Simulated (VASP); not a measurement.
# MnPt3: the relaxed cell at several levels, part 2 of 3

How close do the usual functionals, with and without dispersion, come to the cell of MnPt3? The start is a cell from a database of measured crystal structures.

VASP 6.6.1, plane waves and PAW; the level of theory is named at each step.

Still holding for the runs below: The cell holds one magnetic atom, so no antiferromagnetic order fits into it. The k-mesh is coarse for a metal.

So far. Step 2 (Relaxation with PBEsol): It ends with forces that vanish by symmetry and a pressure of -0.08 GPa. The volume lies -2.1 % from that of the database's start, which holds the thermal and zero-point expansion of its experiment. The conventional cell has a = 3.872 Å. The largest moment is 3.64 μB.

## Step 3: Relaxation with LDA

This step: LDA, spin-polarised from a ferromagnetic start (one magnetic atom a cell); plane waves and PAW (Mn_pv, Pt) (VASP 6.6.1).

LDA, the lowest rung, knows the local density alone.

File INCAR:

```
SYSTEM = MnPt3
PREC = Accurate
ENCUT = 520
EDIFF = 1E-06
NELM = 100
ISMEAR = -1
SIGMA = 0.05
LREAL = .FALSE.
ALGO = Normal
GGA = CA
NBANDS = 32
ISPIN = 2
MAGMOM = 4 0 0 0
LASPH = .TRUE.
LMAXMIX = 4
LORBIT = 11
LWAVE = .FALSE.
LCHARG = .FALSE.
KPAR = 2
IBRION = 2
NSW = 60
ISIF = 3
EDIFFG = -0.01
```

File POSCAR:

```
MnPt3
1.0
    3.9000000000      0.0000000000      0.0000000000
    0.0000000000      3.9000000000      0.0000000000
    0.0000000000      0.0000000000      3.9000000000
Mn Pt
1 3
Direct
    0.0000000000      0.0000000000      0.0000000000
    0.0000000000      0.5000000000      0.5000000000
    0.5000000000      0.0000000000      0.5000000000
    0.5000000000      0.5000000000      0.0000000000
```

File KPOINTS:

```
Automatic mesh
0
Gamma
5 5 5
0 0 0
```

PAW data sets: Mn_pv and Pt (PBE family, release 64).

The run is started by

```console
$ mpirun -np 2 vasp_std
```

The log of the run:

```text
[banner, memory and clock lines left out]
running    2 mpi-ranks, on    1 nodes
 distrk:  each k-point on    1 cores,    2 groups
 distr:  one band on    1 cores,    1 groups

 POSCAR found type information on POSCAR MnPt
 POSCAR found :  2 types and       4 ions
 [... a notice as in an earlier step ...]

 LDA part: xc-table for (Slater(with rela. corr.)+CA(PZ))
 , standard interpolation
 POSCAR, INCAR and KPOINTS ok, starting setup
 FFT: planning ... GRIDC
 FFT: planning ... GRID_SOFT
 FFT: planning ... GRID
 WAVECAR not read
 entering main loop
       N       E                     dE             d eps       ncg     rms          rms(c)
DAV:   1     0.360465388306E+03    0.36047E+03   -0.21912E+04  1280   0.143E+03
DAV:   2    -0.207030247645E+02   -0.38117E+03   -0.35707E+03  1384   0.379E+02
DAV:   3    -0.363149444182E+02   -0.15612E+02   -0.15143E+02  1464   0.825E+01
DAV:   4    -0.364991762693E+02   -0.18423E+00   -0.18416E+00  1496   0.891E+00
DAV:   5    -0.365026314794E+02   -0.34552E-02   -0.34552E-02  1472   0.128E+00    0.261E+01
DAV:   6    -0.407200910535E+02   -0.42175E+01   -0.47859E+01  1320   0.494E+01    0.379E+01
DAV:   7    -0.338408564895E+02    0.68792E+01   -0.28754E+01  1416   0.654E+01    0.144E+01
DAV:   8    -0.332273514247E+02    0.61351E+00   -0.19407E+00  1400   0.105E+01    0.634E+00
DAV:   9    -0.334257540714E+02   -0.19840E+00   -0.18807E-01  1584   0.358E+00    0.290E+00
DAV:  10    -0.334371827509E+02   -0.11429E-01   -0.42773E-02  1608   0.228E+00    0.161E+00
DAV:  11    -0.334407925246E+02   -0.36098E-02   -0.10667E-02  1480   0.929E-01    0.726E-01
DAV:  12    -0.334403022529E+02    0.49027E-03   -0.46517E-04  1528   0.249E-01    0.171E-01
DAV:  13    -0.334403445334E+02   -0.42281E-04   -0.14252E-04  1432   0.864E-02    0.678E-02
DAV:  14    -0.334403393792E+02    0.51541E-05   -0.19978E-05  1560   0.440E-02    0.235E-02
DAV:  15    -0.334403393066E+02    0.72609E-07   -0.48844E-06  1160   0.141E-02
   1 F= -.33440339E+02 E0= -.33419858E+02  d E =-.334403E+02  mag=     4.0250
 curvature:   0.00 expect dE= 0.000E+00 dE for cont linesearch  0.000E+00
 trial: gam= 0.00000 g(F)=  0.000E+00 g(S)=  0.501E+00 ort = 0.000E+00 (trialstep = 0.100E+01)
 search vector abs. value=  0.501E+00
 bond charge predicted
       N       E                     dE             d eps       ncg     rms          rms(c)
DAV:   1    -0.432548409777E+02   -0.98145E+01   -0.15785E+02  1336   0.111E+02    0.358E+01
DAV:   2    -0.491957401714E+02   -0.59409E+01   -0.10459E+02  1312   0.815E+01    0.440E+01
DAV:   3    -0.343642095356E+02    0.14832E+02   -0.43167E+01  1408   0.107E+02    0.190E+01
DAV:   4    -0.326812420219E+02    0.16830E+01   -0.60394E+00  1352   0.178E+01    0.690E+00
DAV:   5    -0.327836422758E+02   -0.10240E+00   -0.18440E-01  1456   0.297E+00    0.642E+00
DAV:   6    -0.330072947062E+02   -0.22365E+00   -0.45177E-01  1512   0.478E+00    0.224E+00
DAV:   7    -0.330145493698E+02   -0.72547E-02   -0.18678E-02  1528   0.113E+00    0.151E+00
DAV:   8    -0.330159024431E+02   -0.13531E-02   -0.23069E-03  1472   0.372E-01    0.872E-01
DAV:   9    -0.330190234206E+02   -0.31210E-02   -0.57707E-03  1504   0.887E-01    0.252E-01
DAV:  10    -0.330190919786E+02   -0.68558E-04   -0.38894E-04  1432   0.142E-01    0.192E-01
DAV:  11    -0.330191744380E+02   -0.82459E-04   -0.68060E-05  1552   0.980E-02    0.114E-01
DAV:  12    -0.330192232071E+02   -0.48769E-04   -0.27521E-05  1552   0.547E-02    0.457E-02
DAV:  13    -0.330192324145E+02   -0.92075E-05   -0.56811E-06  1320   0.214E-02    0.139E-02
DAV:  14    -0.330192332939E+02   -0.87931E-06   -0.61317E-07   800   0.640E-03
   2 F= -.33019233E+02 E0= -.33002039E+02  d E =0.421106E+00  mag=     3.8649
[...]
3 F= -.33519039E+02 E0= -.33499682E+02  d E =-.786993E-01  mag=     3.9604
 curvature:  -0.13 expect dE=-0.105E-03 dE for cont linesearch -0.105E-03
 ZBRENT: interpolating
 opt :   0.3042  next Energy=   -33.519137 (dE=-0.788E-01)
 bond charge predicted
       N       E                     dE             d eps       ncg     rms          rms(c)
DAV:   1    -0.335201745777E+02   -0.11357E-02   -0.14884E-02  1360   0.111E+00    0.339E-01
DAV:   2    -0.335211441762E+02   -0.96960E-03   -0.91259E-03  1384   0.113E+00    0.693E-01
DAV:   3    -0.335191849062E+02    0.19593E-02   -0.56038E-03  1424   0.871E-01    0.109E-01
DAV:   4    -0.335191457416E+02    0.39165E-04   -0.25099E-04  1424   0.167E-01    0.348E-02
DAV:   5    -0.335191443934E+02    0.13482E-05   -0.16152E-05  1440   0.423E-02    0.244E-02
DAV:   6    -0.335191430841E+02    0.13092E-05   -0.50054E-06  1400   0.164E-02    0.596E-03
DAV:   7    -0.335191430558E+02    0.28263E-07   -0.33935E-07   736   0.473E-03
   4 F= -.33519143E+02 E0= -.33499817E+02  d E =-.788037E-01  mag=     3.9588
 curvature:  -0.12 expect dE=-0.255E-05 dE for cont linesearch -0.255E-05
 trial: gam=-0.00652 g(F)=  0.269E-64 g(S)=  0.216E-04 ort = 0.329E-02 (trialstep = 0.861E+00)
 search vector abs. value=  0.103E-08
 reached required accuracy - stopping structural energy minimisation
```

Wall time 35 s (2 MPI ranks of Intel Xeon 6975P-C (Granite Rapids), shared host); peak memory 0.35 GiB.

OUTCAR, selected parts (step 3):

```text
The static configuration has the point symmetry O_h .

 Found     10 irreducible k-points:

   NELECT =      43.0000    total number of electrons

 E-fermi :  10.8381

 spin component 1
 k-point     1 :       0.0000    0.0000    0.0000
  band No.  band energies     occupation
    ...
     16      10.5666      0.99563
     17      10.5666      0.99563
     18      10.8268      0.55635
     19      10.8268      0.55635
     20      10.8268      0.55635
     21      10.9873      0.04816
     22      11.4749      0.00000
     23      11.4749      0.00000
     24      11.4749      0.00000
     25      12.5698      0.00000
    ...

 k-point     2 :       0.2000    0.0000    0.0000
  band No.  band energies     occupation
    ...
     20      10.5494      0.99690
     21      10.5494      0.99690
     22      10.5956      0.99224
     23      10.6027      0.99105
     24      10.8237      0.57148
     25      11.4763      0.00000
     26      14.7572      0.00000
     27      14.7572      0.00000
     28      19.3069      0.00000
     29      19.5608      0.00000
    ...

 k-point     3 :       0.4000    0.0000    0.0000
  band No.  band energies     occupation
    ...
     20       9.4229      1.00000
     21       9.4229      1.00000
     22       9.7083      1.00000
     23      10.1758      1.00000
     24      10.8197      0.59082
     25      11.4784      0.00000
     26      17.5449      0.00000
     27      17.5449      0.00000
     28      18.7935      0.00000
     29      18.8584      0.00000
    ...

 k-point     4 :       0.2000    0.2000    0.0000
  band No.  band energies     occupation
    ...
     19       9.8350      1.00000
     20      10.1365      1.00000
     21      10.2046      1.00000
     22      10.4841      0.99916
     23      10.5032      0.99877
     24      10.8725      0.33467
     25      12.6380      0.00000
     26      13.1350      0.00000
     27      16.1287      0.00000
     28      18.1685      0.00000
    ...

  Total       -0.0244164     -0.0244164     -0.0244164     -0.0000000     -0.0000000      0.0000000
  in kB       -0.6872354     -0.6872354     -0.6872354     -0.0000000     -0.0000000      0.0000000
  external PRESSURE =      -0.6872354 kB  Pullay stress =       0.0000000 kB

  energy-cutoff  :      520.00
  volume of cell :       56.92
      direct lattice vectors                 reciprocal lattice vectors
     3.846764375 -0.000000000  0.000000000     0.259958735  0.000000000  0.000000000
    -0.000000000  3.846764375  0.000000000     0.000000000  0.259958735  0.000000000
    -0.000000000 -0.000000000  3.846764375    -0.000000000 -0.000000000  0.259958735

 POSITION                                       TOTAL-FORCE (eV/Angst)
 -----------------------------------------------------------------------------------
      0.00000      0.00000      0.00000         0.000000     -0.000000      0.000000
     -0.00000      1.92338      1.92338        -0.000000      0.000000      0.000000
      1.92338     -0.00000      1.92338         0.000000      0.000000      0.000000
      1.92338      1.92338      0.00000         0.000000      0.000000      0.000000
 -----------------------------------------------------------------------------------
    total drift:                                0.000000      0.000000     -0.000000

  FREE ENERGIE OF THE ION-ELECTRON SYSTEM (eV)
  ---------------------------------------------------
  free  energy   TOTEN  =       -33.5191430558 eV

  energy  without entropy=      -33.4804906426  energy(sigma->0) =      -33.49981685

 total charge
# of ion       s       p       d       tot
------------------------------------------
    1        0.308   6.276   5.014  11.597
    2        0.688   0.674   8.073   9.435
    3        0.688   0.674   8.073   9.435
    4        0.688   0.674   8.073   9.435
--------------------------------------------------
tot          2.372   8.297  29.233  39.902

 magnetization (x)
# of ion       s       p       d       tot
------------------------------------------
    1        0.010   0.024   3.411   3.445
    2       -0.016  -0.030   0.175   0.129
    3       -0.016  -0.030   0.175   0.129
    4       -0.016  -0.030   0.175   0.129
--------------------------------------------------
tot         -0.040  -0.067   3.937   3.831

[... 8 parts as in an earlier step ...]

[... 9 further parts left out ...]
```

CONTCAR:

```
MnPt3
   1.00000000000000
     3.8467643745086044   -0.0000000000000000    0.0000000000000000
    -0.0000000000000000    3.8467643745086044    0.0000000000000000
    -0.0000000000000000   -0.0000000000000000    3.8467643745086044
  Mn              Pt
     1     3
Direct
     0.0000000000000000    0.0000000000000000    0.0000000000000000
     0.0000000000000000    0.5000000000000000    0.5000000000000000
     0.5000000000000000    0.0000000000000000    0.5000000000000000
     0.5000000000000000    0.5000000000000000    0.0000000000000000
```

The PAW data sets were made with PBE, though LDA sets exist; this is a small mismatch.

Relaxation path:

| step | energy less that of the first step (eV) | largest force (eV/Å) | pressure (GPa) | volume (Å³) |
| --- | --- | --- | --- | --- |
| 1 | 0.0000 | 0.0000 | -10.05 | 59.32 |
| 2 | 0.4211 | 0.0000 | 33.90 | 51.69 |
| 3 | -0.0787 | 0.0000 | -0.43 | 57.00 |
| 4 | -0.0788 | 0.0000 | -0.07 | 56.92 |

| conventional cell, symmetrised | before | after | change |
| --- | --- | --- | --- |
| a (Å) | 3.900 | 3.847 | -1.4 % |
| b (Å) | 3.900 | 3.847 | -1.4 % |
| c (Å) | 3.900 | 3.847 | -1.4 % |
| volume (Å³/atom) | 14.83 | 14.23 | -4.0 % |

The relaxed structure:

```xyz
4
Lattice="3.8468 0.0000 0.0000 0.0000 3.8468 0.0000 0.0000 0.0000 3.8468" Properties=species:S:1:pos:R:3 pbc="T T T"
Mn    0.0000    0.0000    0.0000
Pt    0.0000    1.9234    1.9234
Pt    1.9234    0.0000    1.9234
Pt    1.9234    1.9234    0.0000
```

This step gave:

* free energy (TOTEN): -33.52 eV
* energy at zero smearing: -33.50 eV
* Fermi energy: 10.84 eV
* pressure: -0.06872 GPa
* moment of the cell, from the last line of the log: 3.959 μB
* SCF cycles over all ionic steps: 48

Spin moment in the PAW sphere by atom:

| atom | spin moment in the PAW sphere (μB) |
| --- | --- |
| Mn1 | 3.44 |
| Pt2 | 0.13 |
| Pt3 | 0.13 |
| Pt4 | 0.13 |

It ends at 14.23 Å³/atom, -4.0 % from the start, with -0.07 GPa left. The conventional cell has a = 3.847 Å. The largest moment is 3.44 μB.

## Step 4: Relaxation with PBE

This step: PBE, spin-polarised from a ferromagnetic start (one magnetic atom a cell); plane waves and PAW (Mn_pv, Pt) (VASP 6.6.1).

PBE, the usual starting point, adds the gradient of the density.

INCAR: that of step 3 with these lines changed.

```diff
@@ -9,3 +9,3 @@
 ALGO = Normal
-GGA = CA
+GGA = PE
 NBANDS = 32
```

POSCAR is that of step 3.

KPOINTS is that of step 3.

The run is started by

```console
$ mpirun -np 2 vasp_std
```

The log of the run:

```text
[banner, memory and clock lines left out]
running    2 mpi-ranks, on    1 nodes
[...]
LDA part: xc-table for (Slater+PW92), standard interpolation
 POSCAR, INCAR and KPOINTS ok, starting setup
[...]
entering main loop
       N       E                     dE             d eps       ncg     rms          rms(c)
DAV:   1     0.365468398562E+03    0.36547E+03   -0.21988E+04  1280   0.143E+03
DAV:   2    -0.153624441249E+02   -0.38083E+03   -0.35635E+03  1376   0.379E+02
DAV:   3    -0.307087782861E+02   -0.15346E+02   -0.14998E+02  1472   0.822E+01
DAV:   4    -0.308888282784E+02   -0.18005E+00   -0.17999E+00  1480   0.883E+00
[...]
DAV:  14    -0.286280662221E+02    0.18084E-04   -0.78276E-05  1552   0.831E-02    0.296E-02
DAV:  15    -0.286280646487E+02    0.15734E-05   -0.15972E-05  1552   0.274E-02    0.114E-02
DAV:  16    -0.286280645943E+02    0.54426E-07   -0.10497E-06   992   0.873E-03
   1 F= -.28628065E+02 E0= -.28608053E+02  d E =-.286281E+02  mag=     4.2314
[... from here on, the cycles between the ionic steps are left out ...]
   2 F= -.28587882E+02 E0= -.28567672E+02  d E =0.401824E-01  mag=     4.4712
   3 F= -.28647033E+02 E0= -.28626466E+02  d E =-.189686E-01  mag=     4.3369
   4 F= -.28647034E+02 E0= -.28626466E+02  d E =-.189696E-01  mag=     4.3344
[...]
reached required accuracy - stopping structural energy minimisation
```

The job ended after 42 s (2 MPI ranks; peak memory 0.39 GiB; 72 s of CPU time).

OUTCAR, selected parts (step 4):

```text
  Total        0.0209186      0.0209186      0.0209186      0.0000000      0.0000000     -0.0000000
  in kB        0.5527850      0.5527850      0.5527850      0.0000000      0.0000000     -0.0000000
  external PRESSURE =       0.5527850 kB  Pullay stress =       0.0000000 kB

 POSITION                                       TOTAL-FORCE (eV/Angst)
 -----------------------------------------------------------------------------------
      0.00000      0.00000      0.00000         0.000000      0.000000      0.000000
     -0.00000      1.96426      1.96426        -0.000000      0.000000      0.000000
      1.96426     -0.00000      1.96426         0.000000      0.000000      0.000000
      1.96426      1.96426      0.00000         0.000000      0.000000      0.000000
 -----------------------------------------------------------------------------------
    total drift:                                0.000000      0.000000     -0.000000

  FREE ENERGIE OF THE ION-ELECTRON SYSTEM (eV)
  ---------------------------------------------------
  free  energy   TOTEN  =       -28.6470341708 eV

  energy  without entropy=      -28.6058983913  energy(sigma->0) =      -28.62646628

 magnetization (x)
# of ion       s       p       d       tot
------------------------------------------
    1        0.020   0.031   3.744   3.796
    2       -0.018  -0.027   0.180   0.134
    3       -0.018  -0.027   0.180   0.134
    4       -0.018  -0.027   0.180   0.134
--------------------------------------------------
tot         -0.034  -0.051   4.284   4.199

[... 2 parts as in an earlier step ...]

[... 2 further parts left out ...]
[key lines of the parts left out:]
E-fermi :  10.0309
```

The steps of the relaxation:

| step | energy less that of the first step (eV) | largest force (eV/Å) | pressure (GPa) | volume (Å³) |
| --- | --- | --- | --- | --- |
| 1 | 0.0000 | 0.0000 | 4.69 | 59.32 |
| 2 | 0.0402 | 0.0000 | -7.37 | 63.13 |
| 3 | -0.0190 | 0.0000 | -0.11 | 60.66 |
| 4 | -0.0190 | 0.0000 | 0.06 | 60.63 |

| conventional cell, symmetrised | before | after | change |
| --- | --- | --- | --- |
| a (Å) | 3.900 | 3.929 | +0.7 % |
| b (Å) | 3.900 | 3.929 | +0.7 % |
| c (Å) | 3.900 | 3.929 | +0.7 % |
| volume (Å³/atom) | 14.83 | 15.16 | +2.2 % |

The relaxed structure:

```
Mn Pt
1.0
     3.92852    0.00000    0.00000
     0.00000    3.92852    0.00000
     0.00000    0.00000    3.92852
Mn Pt
1 3
Cartesian
  0.0000 0.0000 0.0000
  0.0000 1.9643 1.9643
  1.9643 0.0000 1.9643
  1.9643 1.9643 0.0000
```

Spin moment in the PAW sphere by atom:

| atom | spin moment in the PAW sphere (μB) |
| --- | --- |
| Mn1 | 3.80 |
| Pt2 | 0.13 |
| Pt3 | 0.13 |
| Pt4 | 0.13 |

It ends at 15.16 Å³/atom, +2.2 % from the start, with 0.06 GPa left. The conventional cell has a = 3.929 Å. The largest moment is 3.80 μB.

[end of part 2 of 3]

[Lines on the potential files, build, host, timing and source positions are cut from VASP's logs without a mark.]

[Logs are printed without paths, hosts, clocks, repeated set-up lines and the standing remarks that a program may print on its own settings, such as how far it seeks lower states.]

[Hosts, paths, dates, database ids (printed as entryN), source tags and the programs' standing remarks are cut or masked in the printed files.]

[A measured line is paired with the nearest computed mode of its activity, which favours agreement.]

[In band tables of VASP the shares of atoms and orbitals are scaled to a sum of 1 inside the atoms' spheres.]
